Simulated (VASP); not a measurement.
# MnS (Fm-3m) in VASP: single point with PBE

Aim: the single point of MnS with PBE.

Program: VASP 6.6.1. These are calculated values, not measurements. Logs are shortened: lines on timing, memory, paths and dates and some standing lists are left out, and cuts for length are marked.

**1. The cell of the first run**

The structure is cubic, space group Fm-3m (No. 225). Conventional cell: a = 5.096 Å, b = 5.096 Å, c = 5.096 Å, α = 90.00°, β = 90.00°, γ = 90.00°. Mn (site symmetry m-3m) has 6 S at 2.55 Å within 3.4 Å. S (site symmetry m-3m) has 6 Mn at 2.55 Å within 3.4 Å.

**2. Single point, PBE, collinear spin, ferromagnetic start**

File INCAR:

```
  PREC = Accurate
  ENCUT = 520
  EDIFF = 1E-6
  ISMEAR = -1
  SIGMA = 0.05
  LREAL = False
  LASPH = True
  NELM = 150
  ALGO = Normal
  ISIF = 2
  LWAVE = False
  LCHARG = False
  ISPIN = 2
  MAGMOM = 4 0
  LORBIT = 11
  LMAXMIX = 4
  GGA = PE
  NBANDS = 20
```

File KPOINTS:

```
Automatic mesh
0
Gamma
  13 13 13
```

File POSCAR:

```
MnS
1.0
    1.8018168040      1.0402794168      2.9423129529
   -1.8018168040      1.0402794168      2.9423129529
    0.0000000000     -2.0805588336      2.9423129529
Mn S
1 1
Direct
    1.0000000000      0.0000000000      0.0000000000
    0.5000000000      0.5000000000      0.5000000000
```

Potentials or basis: VASP PAW PBE potentials, release 64 (Mn_pv, S).

Run with:

```console
$ cat potpaw_PBE.64/Mn_pv/POTCAR potpaw_PBE.64/S/POTCAR > POTCAR
$ mpirun -np 1 vasp_std > vasp.out
```

OUTCAR:

```text
PREC = Accurate
   ENCUT = 520
   EDIFF = 1E-6
   ISMEAR = -1
   LREAL = False
   LASPH = True
   NELM = 150
   ISIF = 2
   ISPIN = 2
   LORBIT = 11
   GGA = PE

 ion  position               nearest neighbor table
   1  0.000  0.000  0.000-   2 2.55   2 2.55   2 2.55   2 2.55   2 2.55   2 2.55
   2  0.500  0.500  0.500-   1 2.55   1 2.55   1 2.55   1 2.55   1 2.55   1 2.55

  LATTYP: Found a face centered cubic cell.
 ALAT       =     5.0962595250

  Lattice vectors:

 A1 = (   1.8018168040,   1.0402794168,   2.9423129529)
 A2 = (  -1.8018168040,   1.0402794168,   2.9423129529)
 A3 = (   0.0000000000,  -2.0805588336,   2.9423129529)

Analysis of symmetry for initial positions (statically):
=====================================================================
 Subroutine PRICEL returns:
 Original cell was already a primitive cell.

 Routine SETGRP: Setting up the symmetry group for a
 face centered cubic supercell.

 Subroutine GETGRP returns: Found 48 space group operations
 (whereof 48 operations were pure point group operations)
 out of a pool of 48 trial point group operations.

The static configuration has the point symmetry O_h .

Analysis of symmetry for dynamics (positions and initial velocities):
=====================================================================
 Subroutine PRICEL returns:
 Original cell was already a primitive cell.

 Routine SETGRP: Setting up the symmetry group for a
 face centered cubic supercell.

 Subroutine GETGRP returns: Found 48 space group operations
 (whereof 48 operations were pure point group operations)
 out of a pool of 48 trial point group operations.

The dynamic configuration has the point symmetry O_h .

Analysis of structural, dynamic, and magnetic symmetry:
=====================================================================
 Subroutine PRICEL returns:
 Original cell was already a primitive cell.

 Routine SETGRP: Setting up the symmetry group for a
 face centered cubic supercell.

 Subroutine GETGRP returns: Found 48 space group operations
 (whereof 48 operations were pure point group operations)
 out of a pool of 48 trial point group operations.

The overall configuration has the point symmetry O_h .

 Subroutine INISYM returns: Found 48 space group operations
 (whereof 48 operations are pure point group operations),
 and found     1 'primitive' translations

----------------------------------------------------------------------------------------

                                     Primitive cell

  volume of cell :      33.0903

  direct lattice vectors                    reciprocal lattice vectors
     1.801816804  1.040279417  2.942312953     0.277497689  0.160213366  0.113289558
    -1.801816804  1.040279417  2.942312953    -0.277497689  0.160213366  0.113289558
     0.000000000 -2.080558834  2.942312953     0.000000000 -0.320426731  0.113289558

  length of vectors
     3.603599669  3.603599669  3.603599669     0.339864406  0.339864406  0.339864406

  position of ions in fractional coordinates (direct lattice)
     0.000000000  0.000000000  0.000000000
     0.500000000  0.500000000  0.500000000

  ion indices of the primitive-cell ions
   primitive index   ion index
                 1           1
                 2           2

----------------------------------------------------------------------------------------

 KPOINTS: Automatic mesh

Automatic generation of k-mesh.
 Grid dimensions read from file:
 generate k-points for:   13   13   13

 Generating k-lattice:

  Cartesian coordinates                     Fractional coordinates (reciprocal lattice)
     0.021345976  0.012324105  0.008714581     0.076923077  0.000000000 -0.000000000
    -0.021345976  0.012324105  0.008714581     0.000000000  0.076923077 -0.000000000
     0.000000000 -0.024648210  0.008714581    -0.000000000 -0.000000000  0.076923077

  Length of vectors
     0.026143416  0.026143416  0.026143416

  Shift w.r.t. Gamma in fractional coordinates (k-lattice)
     0.000000000  0.000000000  0.000000000

 Subroutine IBZKPT returns following result:
 ===========================================

 Found     84 irreducible k-points:

 Following reciprocal coordinates:
            Coordinates               Weight
  0.000000  0.000000  0.000000      1.000000
  0.076923 -0.000000 -0.000000      8.000000
  0.153846  0.000000  0.000000      8.000000
  0.230769  0.000000  0.000000      8.000000
  0.307692  0.000000  0.000000      8.000000
  0.384615  0.000000  0.000000      8.000000
[... 16 lines left out ...]
  0.384615  0.153846 -0.000000     24.000000
  0.461538  0.153846  0.000000     24.000000
 [... further k-points ...]
   k-points           NKPTS =     84   k-points in BZ     NKDIM =     84   number of bands    NBANDS=     20
   number of dos      NEDOS =    301   number of ions     NIONS =      2
   total plane-waves  NPLWV =  21952
   dimension x,y,z NGX =    28 NGY =   28 NGZ =   28
   dimension x,y,z NGXF=    56 NGYF=   56 NGZF=   56
   ions per type =               1   1
   NGX,Y,Z   is equivalent  to a cutoff of  12.92, 12.92, 12.92 a.u.
   NGXF,Y,Z  is equivalent  to a cutoff of  25.83, 25.83, 25.83 a.u.
 SYSTEM =  unknown system
   PREC   = accura    normal or accurate (medium, high low for compatibility)
   ISTART =      0    job   : 0-new  1-cont  2-samecut
   ICHARG =      2    charge: 1-file 2-atom 10-const
   ISPIN  =      2    spin polarized calculation?
   LNONCOLLINEAR =      F non collinear calculations
   LSORBIT =      F    spin-orbit coupling
   LASPH  =      T    aspherical Exc in radial PAW
   ENCUT  =  520.0 eV  38.22 Ry    6.18 a.u.   6.70  6.70  6.70*2*pi/ulx,y,z
   NELM   =    150;   NELMIN=  2; NELMDL= -5     # of ELM steps
   EDIFF  = 0.1E-05   stopping-criterion for ELM
   LREAL  =      F    real-space projection
   EDIFFG = 0.1E-04   stopping-criterion for IOM
   NSW    =      0    number of steps for IOM
   IBRION =     -1    ionic relax: 0-MD 1-quasi-New 2-CG
   NFREE  =      0    steps in history (QN), initial steepest desc. (CG)
   ISIF   =      2    stress and relaxation
   ISYM   =      2    0-nonsym 1-usesym 2-fastsym
   POTIM  = 0.5000    time-step for ionic-motion
   TEBEG  =    0.0;   TEEND  =   0.0 temperature during run
   PSTRESS=    0.0 pullay stress
   NELECT =      19.0000    total number of electrons
   NUPDOWN=      -1.0000    fix difference up-down
   EMIN   =  10.00;   EMAX   =-10.00  energy-range for DOS
   EFERMI =   0.00;   METHOD = LEGACY
   ISMEAR =    -1;   SIGMA  =   0.05  broadening in eV -4-tet -1-fermi 0-gaus
   EFERMI_NEDOS =   21; number of points for ismear=-14 and -15
   IALGO  =     38    algorithm
   IMIX   =      4    mixing-type and parameters
     AMIX     =   0.40;   BMIX     =  1.00
     AMIX_MAG =   1.60;   BMIX_MAG =  1.00
  volume/ion in A,a.u.               =      16.55       111.65
  Fermi-wavevector in a.u.,A,eV,Ry     =   1.360690  2.571331 25.190868  1.851477
  Thomas-Fermi vector in A             =   2.487330
   LORBIT       =     11    0 simple, 1 ext, 2 COOP (PROOUT), +10 PAW based schemes
   GGA     = PE    functional components
   LHFCALC =     F    Hartree Fock is set to
   AEXX    =    0.0000 exact exchange contribution
   IVDW    =     0    specifies the selected vdW correction
   LEPSILON=     F    determine dielectric tensor
   LRPA    =     F    only Hartree local field effects (RPA)
 spin polarized calculation
  energy-cutoff  :      520.00
  volume of cell :       33.09
 maximum number of plane-waves:       911
   NGX = 13   NGY = 13   NGZ = 13

 number of electron      19.0000008 magnetization       4.4929847

 Free energy of the ion-electron system (eV)
  ---------------------------------------------------
  ext. energy  EPLUGINS =         0.00000000
  ---------------------------------------------------
  free energy    TOTEN  =       -14.08986021 eV

  energy without entropy =      -14.08130408  energy(sigma->0) =      -14.08558214

 E-fermi :   7.4372     XC(G=0): -10.9769

 val. band max:        7.4262182241   @ k =  -0.3077   0.2308   0.0769
 cond. band min:       7.4448453594   @ k =   0.1538   0.0769  -0.0000
 fundamental gap:      0.0186271353
 Fermi energy:         7.4371705629

 spin component 1

 k-point     1 :       0.0000    0.0000    0.0000
  band No.  band energies     occupation
      1     -43.2013      1.00000
      2     -43.2011      1.00000
      3     -43.2011      1.00000
      4      -7.6628      1.00000
      5       4.0070      1.00000
      6       4.0071      1.00000
[... 12 lines left out ...]
     19      19.4778      0.00000
     20      20.2048      0.00000

 k-point     2 :       0.0769   -0.0000   -0.0000
  band No.  band energies     occupation
      1     -43.2018      1.00000
      2     -43.2013      1.00000
      3     -43.2012      1.00000
      4      -7.5965      1.00000
      5       3.8376      1.00000
      6       3.8556      1.00000
[... 12 lines left out ...]
     19      18.7199      0.00000
     20      20.3267      0.00000

 k-point     3 :       0.1538    0.0000    0.0000
  band No.  band energies     occupation
      1     -43.2036      1.00000
      2     -43.2016      1.00000
      3     -43.2014      1.00000
      4      -7.4038      1.00000
      5       3.1962      1.00000
      6       3.4269      1.00000
[... 12 lines left out ...]
     19      19.1717      0.00000
     20      21.2914      0.00000

 k-point     4 :       0.2308    0.0000    0.0000
  band No.  band energies     occupation
      1     -43.2061      1.00000
      2     -43.2020      1.00000
      3     -43.2018      1.00000
      4      -7.1057      1.00000
      5       2.2193      1.00000
      6       3.0096      1.00000
[... 429 lines left out ...]
 k-point    23 :       0.3846    0.1538   -0.0000
  band No.  band energies     occupation
      1     -43.2094      1.00000
      2     -43.2034      1.00000
      3     -43.2033      1.00000
      4      -6.4963      1.00000
      5       0.9971      1.00000
      6       2.4552      1.00000
[... 12 lines left out ...]
     19      21.1172      0.00000
     20      25.1055      0.00000

 k-point    24 :       0.4615    0.1538    0.0000
  band No.  band energies     occupation
      1     -43.2109      1.00000
      2     -43.2039      1.00000
      3     -43.2035      1.00000
      4      -6.2149      1.00000
      5       0.4803      1.00000
      6       2.2177      1.00000
[... 12 lines left out ...]
     19      21.5122      0.00000
     20      23.5606      0.00000

 [... further k-points ...]

 spin component 2

 k-point     1 :       0.0000    0.0000    0.0000
  band No.  band energies     occupation
      1     -38.8511      1.00000
      2     -38.8509      1.00000
      3     -38.8509      1.00000
      4      -7.3851      1.00000
      5       5.6199      1.00000
      6       5.6199      1.00000
[... 12 lines left out ...]
     19      20.5228      0.00000
     20      21.8492      0.00000

 k-point     2 :       0.0769   -0.0000   -0.0000
  band No.  band energies     occupation
      1     -38.8518      1.00000
      2     -38.8512      1.00000
      3     -38.8510      1.00000
      4      -7.3212      1.00000
      5       5.1181      1.00000
      6       5.3964      1.00000
[... 12 lines left out ...]
     19      19.6448      0.00000
     20      21.9041      0.00000

 k-point     3 :       0.1538    0.0000    0.0000
  band No.  band energies     occupation
      1     -38.8543      1.00000
      2     -38.8516      1.00000
      3     -38.8514      1.00000
      4      -7.1362      1.00000
      5       4.0768      1.00000
      6       4.9503      1.00000
[... 12 lines left out ...]
     19      19.8769      0.00000
     20      22.3770      0.00000

 k-point     4 :       0.2308    0.0000    0.0000
  band No.  band energies     occupation
      1     -38.8576      1.00000
      2     -38.8520      1.00000
      3     -38.8518      1.00000
      4      -6.8513      1.00000
      5       2.9381      1.00000
      6       4.5038      1.00000
[... 429 lines left out ...]
 k-point    23 :       0.3846    0.1538   -0.0000
  band No.  band energies     occupation
      1     -38.8621      1.00000
      2     -38.8539      1.00000
      3     -38.8538      1.00000
      4      -6.2667      1.00000
      5       1.6769      1.00000
      6       3.6563      1.00000
[... 12 lines left out ...]
     19      22.1251      0.00000
     20      25.7497      0.00000

 k-point    24 :       0.4615    0.1538    0.0000
  band No.  band energies     occupation
      1     -38.8642      1.00000
      2     -38.8546      1.00000
      3     -38.8540      1.00000
      4      -6.0023      1.00000
      5       1.1193      1.00000
      6       3.3851      1.00000
[... 12 lines left out ...]
     19      22.2600      0.00000
     20      24.2424      0.00000

 [... further k-points ...]

------------------------ aborting loop because EDIFF is reached ----------------------------------------

  FORCE on cell =-STRESS in cart. coord.  units (eV):
  Direction    XX          YY          ZZ          XY          YZ          ZX
  --------------------------------------------------------------------------------------
  -------------------------------------------------------------------------------------
  Total        0.0062357      0.0062357      0.0062356      0.0000000      0.0000000      0.0000000
  in kB        0.3019239      0.3019239      0.3019154      0.0000000      0.0000000      0.0000000
  external PRESSURE =       0.3019211 kB  Pullay stress =       0.0000000 kB

 VOLUME and BASIS-vectors are now :
 -----------------------------------------------------------------------------
  energy-cutoff  :      520.00
  volume of cell :       33.09
      direct lattice vectors                 reciprocal lattice vectors
     1.801816804  1.040279417  2.942312953     0.277497689  0.160213366  0.113289558
    -1.801816804  1.040279417  2.942312953    -0.277497689  0.160213366  0.113289558
     0.000000000 -2.080558834  2.942312953     0.000000000 -0.320426731  0.113289558

 POSITION                                       TOTAL-FORCE (eV/Angst)
 -----------------------------------------------------------------------------------
      0.00000      0.00000      0.00000         0.000000     -0.000000      0.000000
      0.00000      0.00000      4.41347        -0.000000      0.000000      0.000000
 -----------------------------------------------------------------------------------
    total drift:                                0.000000      0.000000      0.000000

  FREE ENERGIE OF THE ION-ELECTRON SYSTEM (eV)
  ---------------------------------------------------
  free  energy   TOTEN  =       -14.0898602078 eV

  energy  without entropy=      -14.0813040788  energy(sigma->0) =      -14.08558214

 total charge

# of ion       s       p       d       tot
------------------------------------------
    1        0.226   6.182   4.964  11.372
    2        1.328   2.410   0.000   3.738
--------------------------------------------------
tot          1.554   8.592   4.964  15.110

 magnetization (x)

# of ion       s       p       d       tot
------------------------------------------
    1        0.052   0.041   4.005   4.099
    2        0.027   0.059   0.000   0.086
--------------------------------------------------
tot          0.079   0.100   4.005   4.184
```

Run time: 1.8 min. Hardware: 1 thread of Intel Xeon Platinum 8175M at 2.50GHz (Skylake/Cascade Lake), shared host; peak memory 0.23 GiB.

What came out:

```
Free energy                                           : -14.0899 eV
Pressure                                              : 0.0 GPa
Net moment                                            : 4.49 μB per cell
Site moments                                          : Mn +4.10; S +0.09 μB
Valence electrons inside the program's atomic spheres : Mn 11.37; S 3.74
```

Caveat: a cell with one magnetic atom can't hold antiferromagnetic order, which such compounds often take; semilocal functionals often make such compounds metallic where correlation or magnetic order opens a gap, which also shifts bond lengths.
